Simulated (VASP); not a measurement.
# LaTe (Pm-3m) in VASP: relaxation of cell and atoms with PBEsol

Aim: the relaxation of cell and atoms of LaTe with PBEsol.

All numbers are computed with VASP 6.6.1; they aren't measurements. Logs are shortened: lines on timing, memory, paths and dates and some standing lists are left out, and cuts for length are marked.

## Step 1: The structure

Symmetry: Pm-3m, No. 221, cubic system. Conventional cell: a = 3.753 Å, b = 3.753 Å, c = 3.753 Å, α = 90.00°, β = 90.00°, γ = 90.00°. La (site symmetry m-3m) has 8 Te at 3.25 Å as nearest neighbours. Te (site symmetry m-3m) is surrounded by 8 La at 3.25 Å.

The cell comes from a database or a generator and needn't be the stable form of this composition.

## Step 2: Relaxation of cell and atoms, PBEsol, target pressure 7.5 GPa, at which the enthalpy is minimised

INCAR reads:

```
SYSTEM = LaTe
  PREC = Accurate
  ENCUT = 600
  EDIFF = 1E-6
  ISMEAR = 0
  SIGMA = 0.1
  LREAL = .FALSE.
  LASPH = .TRUE.
  NELM = 100
  ALGO = Normal
  ISIF = 3
  LWAVE = .FALSE.
  LCHARG = .FALSE.
  GGA = PS
  IBRION = 2
  NSW = 100
  EDIFFG = -0.002
  PSTRESS = 75.0
```

KPOINTS reads:

```
regular mesh
0
G
  12 12 12
  0 0 0
```

POSCAR reads:

```
LaTe
1.0
    3.7526776227      0.0000000000      0.0000000000
    0.0000000000      3.7526776227      0.0000000000
    0.0000000000      0.0000000000      3.7526776227
La Te
1 1
Direct
    0.0000000000      0.0000000000      0.0000000000
    0.5000000000      0.5000000000      0.5000000000
```

Potentials or basis: VASP PAW PBE potentials, release 64 (La, Te).

The run is started by

```
> cat potpaw_PBE.64/La/POTCAR potpaw_PBE.64/Te/POTCAR > POTCAR
> mpirun -np 1 vasp_std > vasp.out
```

OUTCAR:

```text
SYSTEM = LaTe
   PREC = Accurate
   ENCUT = 600
   EDIFF = 1E-6
   ISMEAR = 0
   LREAL = .FALSE.
   LASPH = .TRUE.
   NELM = 100
   ISIF = 3
   GGA = PS
   IBRION = 2
   NSW = 100
   EDIFFG = -0.002
   PSTRESS = 75.0

 ion  position               nearest neighbor table
   1  0.000  0.000  0.000-   2 3.25   2 3.25   2 3.25   2 3.25   2 3.25   2 3.25   2 3.25   2 3.25

   2  0.500  0.500  0.500-   1 3.25   1 3.25   1 3.25   1 3.25   1 3.25   1 3.25   1 3.25   1 3.25

  LATTYP: Found a simple cubic cell.
 ALAT       =     3.7526776227

  Lattice vectors:

 A1 = (   3.7526776227,   0.0000000000,   0.0000000000)
 A2 = (   0.0000000000,   3.7526776227,   0.0000000000)
 A3 = (   0.0000000000,   0.0000000000,   3.7526776227)

Analysis of symmetry for initial positions (statically):
=====================================================================
 Subroutine PRICEL returns:
 Original cell was already a primitive cell.

 Routine SETGRP: Setting up the symmetry group for a
 simple cubic supercell.

 Subroutine GETGRP returns: Found 48 space group operations
 (whereof 48 operations were pure point group operations)
 out of a pool of 48 trial point group operations.

The static configuration has the point symmetry O_h .

Analysis of symmetry for dynamics (positions and initial velocities):
=====================================================================
 Subroutine PRICEL returns:
 Original cell was already a primitive cell.

 Routine SETGRP: Setting up the symmetry group for a
 simple cubic supercell.

 Subroutine GETGRP returns: Found 48 space group operations
 (whereof 48 operations were pure point group operations)
 out of a pool of 48 trial point group operations.

The dynamic configuration has the point symmetry O_h .

 Subroutine INISYM returns: Found 48 space group operations
 (whereof 48 operations are pure point group operations),
 and found     1 'primitive' translations

----------------------------------------------------------------------------------------

                                     Primitive cell

  volume of cell :      52.8474

  direct lattice vectors                    reciprocal lattice vectors
     3.752677623  0.000000000  0.000000000     0.266476394  0.000000000  0.000000000
     0.000000000  3.752677623  0.000000000     0.000000000  0.266476394  0.000000000
     0.000000000  0.000000000  3.752677623     0.000000000  0.000000000  0.266476394

  length of vectors
     3.752677623  3.752677623  3.752677623     0.266476394  0.266476394  0.266476394

  position of ions in fractional coordinates (direct lattice)
     0.000000000  0.000000000  0.000000000
     0.500000000  0.500000000  0.500000000

  ion indices of the primitive-cell ions
   primitive index   ion index
                 1           1
                 2           2

----------------------------------------------------------------------------------------

 KPOINTS: regular mesh

Automatic generation of k-mesh.
 Grid dimensions read from file:
 generate k-points for:   12   12   12

 Generating k-lattice:

  Cartesian coordinates                     Fractional coordinates (reciprocal lattice)
     0.022206366  0.000000000  0.000000000     0.083333333  0.000000000  0.000000000
     0.000000000  0.022206366  0.000000000     0.000000000  0.083333333  0.000000000
     0.000000000  0.000000000  0.022206366     0.000000000  0.000000000  0.083333333

  Length of vectors
     0.022206366  0.022206366  0.022206366

  Shift w.r.t. Gamma in fractional coordinates (k-lattice)
     0.000000000  0.000000000  0.000000000

 Subroutine IBZKPT returns following result:
 ===========================================

 Found     84 irreducible k-points:

 Following reciprocal coordinates:
            Coordinates               Weight
  0.000000  0.000000  0.000000      1.000000
  0.083333  0.000000  0.000000      6.000000
  0.166667  0.000000  0.000000      6.000000
  0.250000  0.000000  0.000000      6.000000
  0.333333  0.000000  0.000000      6.000000
  0.416667  0.000000  0.000000      6.000000
[... 16 lines left out ...]
  0.333333  0.333333  0.000000     12.000000
  0.416667  0.333333  0.000000     24.000000
 [... further k-points ...]
   k-points           NKPTS =     84   k-points in BZ     NKDIM =     84   number of bands    NBANDS=     12
   number of dos      NEDOS =    301   number of ions     NIONS =      2
   total plane-waves  NPLWV =  27000
   dimension x,y,z NGX =    30 NGY =   30 NGZ =   30
   dimension x,y,z NGXF=    60 NGYF=   60 NGZF=   60
   ions per type =               1   1
   NGX,Y,Z   is equivalent  to a cutoff of  13.29, 13.29, 13.29 a.u.
   NGXF,Y,Z  is equivalent  to a cutoff of  26.58, 26.58, 26.58 a.u.
 SYSTEM =  LaTe
   PREC   = accura    normal or accurate (medium, high low for compatibility)
   ISTART =      0    job   : 0-new  1-cont  2-samecut
   ICHARG =      2    charge: 1-file 2-atom 10-const
   ISPIN  =      1    spin polarized calculation?
   LNONCOLLINEAR =      F non collinear calculations
   LSORBIT =      F    spin-orbit coupling
   LASPH  =      T    aspherical Exc in radial PAW
   ENCUT  =  600.0 eV  44.10 Ry    6.64 a.u.   7.50  7.50  7.50*2*pi/ulx,y,z
   NELM   =    100;   NELMIN=  2; NELMDL= -5     # of ELM steps
   EDIFF  = 0.1E-05   stopping-criterion for ELM
   LREAL  =      F    real-space projection
   EDIFFG = -.2E-02   stopping-criterion for IOM
   NSW    =    100    number of steps for IOM
   IBRION =      2    ionic relax: 0-MD 1-quasi-New 2-CG
   NFREE  =      1    steps in history (QN), initial steepest desc. (CG)
   ISIF   =      3    stress and relaxation
   ISYM   =      2    0-nonsym 1-usesym 2-fastsym
   POTIM  = 0.5000    time-step for ionic-motion
   TEBEG  =    0.0;   TEEND  =   0.0 temperature during run
   PSTRESS=   75.0 pullay stress
   NELECT =      17.0000    total number of electrons
   NUPDOWN=      -1.0000    fix difference up-down
   EMIN   =  10.00;   EMAX   =-10.00  energy-range for DOS
   EFERMI =   0.00;   METHOD = LEGACY
   ISMEAR =     0;   SIGMA  =   0.10  broadening in eV -4-tet -1-fermi 0-gaus
   EFERMI_NEDOS =   21; number of points for ismear=-14 and -15
   IALGO  =     38    algorithm
   IMIX   =      4    mixing-type and parameters
     AMIX     =   0.40;   BMIX     =  1.00
     AMIX_MAG =   1.60;   BMIX_MAG =  1.00
  volume/ion in A,a.u.               =      26.42       178.32
  Fermi-wavevector in a.u.,A,eV,Ry     =   1.121717  2.119737 17.119510  1.258249
  Thomas-Fermi vector in A             =   2.258372
   LORBIT       =      0    0 simple, 1 ext, 2 COOP (PROOUT), +10 PAW based schemes
   GGA     = PS    functional components
   LHFCALC =     F    Hartree Fock is set to
   AEXX    =    0.0000 exact exchange contribution
   IVDW    =     0    specifies the selected vdW correction
   LEPSILON=     F    determine dielectric tensor
   LRPA    =     F    only Hartree local field effects (RPA)
 conjugate gradient relaxation of ions
 non-spin polarized calculation
 Gauss-broadening in eV      SIGMA  =   0.10
  energy-cutoff  :      600.00
  volume of cell :       52.85
 maximum number of plane-waves:      1791
 NGX is ok and might be reduce to    30
   NGX = 15   NGY = 15   NGZ = 15

--------------------------------------- Ionic step        1  -------------------------------------------

 number of electron      16.9999999 magnetization

 Free energy of the ion-electron system (eV)
  ---------------------------------------------------
  ext. energy  EPLUGINS =         0.00000000
  ---------------------------------------------------
  free energy    TOTEN  =       -11.78317756 eV

  energy without entropy =      -11.77366957  energy(sigma->0) =      -11.77842357

------------------------ aborting loop because EDIFF is reached ----------------------------------------

  FORCE on cell =-STRESS in cart. coord.  units (eV):
  Direction    XX          YY          ZZ          XY          YZ          ZX
  --------------------------------------------------------------------------------------
  -------------------------------------------------------------------------------------
  Total        2.4857152      2.4857152      2.4857152      0.0000000     -0.0000000      0.0000000
  in kB       75.3595281     75.3595281     75.3595281      0.0000000     -0.0000000      0.0000000
  external PRESSURE =       0.3595281 kB  Pullay stress =      75.0000000 kB
[... 61 lines left out ...]
  enthalpy is  TOTEN    =        -9.3093232802 eV   P V=        2.4759797856

--------------------------------------- Ionic step        3  -------------------------------------------

 number of electron      16.9999999 magnetization

 Free energy of the ion-electron system (eV)
  ---------------------------------------------------
  ext. energy  EPLUGINS =         0.00000000
  ---------------------------------------------------
  free energy    TOTEN  =       -11.78435364 eV

  energy without entropy =      -11.77484014  energy(sigma->0) =      -11.77959689

 E-fermi :  10.6055     XC(G=0): -10.8035

 val. band max:       10.6034186255   @ k =   0.3333   0.2500   0.0000
 cond. band min:      10.6085296572   @ k =   0.1667   0.0833   0.0000
 fundamental gap:      0.0051110316
 Fermi energy:        10.6055496177

 k-point     1 :       0.0000    0.0000    0.0000
  band No.  band energies     occupation
      1     -22.1914      2.00000
      2      -5.6753      2.00000
      3      -5.6753      2.00000
      4      -5.6753      2.00000
      5      -2.0527      2.00000
      6       9.0484      2.00000
      7       9.0484      2.00000
      8       9.3326      2.00000
      9       9.3326      2.00000
     10       9.3326      2.00000
     11      12.5515      0.00000
     12      12.5515      0.00000
[... 331 lines left out ...]
 k-point    24 :       0.4167    0.3333    0.0000
  band No.  band energies     occupation
      1     -22.0627      2.00000
      2      -6.5061      2.00000
      3      -6.2556      2.00000
      4      -5.4942      2.00000
      5      -0.8147      2.00000
      6       6.2676      2.00000
      7       7.1652      2.00000
      8       9.0866      2.00000
      9      10.4329      1.98540
     10      12.1816      0.00000
     11      12.2648      0.00000
     12      12.4204      0.00000

 [... further k-points ...]

------------------------ aborting loop because EDIFF is reached ----------------------------------------

  FORCE on cell =-STRESS in cart. coord.  units (eV):
  Direction    XX          YY          ZZ          XY          YZ          ZX
  --------------------------------------------------------------------------------------
  -------------------------------------------------------------------------------------
  Total        2.4737733      2.4737733      2.4737733      0.0000000     -0.0000000      0.0000000
  in kB       74.9619604     74.9619604     74.9619604      0.0000000     -0.0000000      0.0000000
  external PRESSURE =      -0.0380396 kB  Pullay stress =      75.0000000 kB
[... 17 lines left out ...]
  FREE ENERGIE OF THE ION-ELECTRON SYSTEM (eV)
  ---------------------------------------------------
  free  energy   TOTEN  =       -11.7843536425 eV

  energy  without entropy=      -11.7748401449  energy(sigma->0) =      -11.77959689

  enthalpy is  TOTEN    =        -9.3093249759 eV   P V=        2.4750286667

 reached required accuracy - stopping structural energy minimisation
```

Run time: 97 s. Hardware: 1 thread of Intel Xeon Platinum 8488C (Sapphire Rapids), shared host; peak memory 0.25 GiB.

Results:

```yaml
Free_energy: -11.7844 eV
Relaxed_volume: 26.44 Å³/atom
Relaxed_cell: a = 3.753 Å, b = 3.753 Å, c = 3.753 Å, α = 90.00°, β = 90.00°, γ = 90.00°
Space_group_after_relaxing_to_0.05_Å: Pm-3m (No. 221)
Energy_change_on_relaxing_the_enthalpy_is_what_falls: -0.6 meV/atom
Ionic_steps: 3
Pressure_after_relaxing: 7.5 GPa
Band_gap_on_the_k_mesh: none (metal or under the smearing width)
```

Step by step:
```csv
step,energy change (eV),largest force (eV/Å),pressure (GPa),volume (Å³)
1,0.0000,0.0000,7.54,52.85
2,-0.0021,0.0000,7.47,52.89
3,-0.0012,0.0000,7.50,52.87
```

Final structure:
```cif
data_structure
_symmetry_space_group_name_H-M 'P 1'
_symmetry_Int_Tables_number 1
_cell_length_a 3.7533
_cell_length_b 3.7533
_cell_length_c 3.7533
_cell_angle_alpha 90.000
_cell_angle_beta 90.000
_cell_angle_gamma 90.000
_cell_volume 52.87
loop_
_atom_site_label
_atom_site_type_symbol
_atom_site_fract_x
_atom_site_fract_y
_atom_site_fract_z
_atom_site_occupancy
La1 La 0.00000 0.00000 0.00000 1
Te1 Te 0.50000 0.50000 0.50000 1
```

Levels at points of the mesh, in eV from the Fermi level:
```tsv
k point	band 6	band 7	band 8	band 9	band 10	band 11	band 12
(0.00, 0.00, 0.00)	-1.56	-1.56	-1.27	-1.27	-1.27	1.95	1.95
(0.50, 0.00, 0.00)	-5.83	-2.36	-2.36	-0.55	1.15	1.85	1.97
(0.50, 0.50, 0.00)	-3.63	-3.63	-0.98	-0.84	1.39	1.39	1.91
(0.50, 0.50, 0.50)	-5.52	-5.52	-5.52	2.02	2.02	2.02	2.33
```

Caveat: the cell is relaxed towards a set pressure, so the enthalpy falls and the energy may rise; the PAW data sets were made with another functional, which shifts forces and pressure a little.
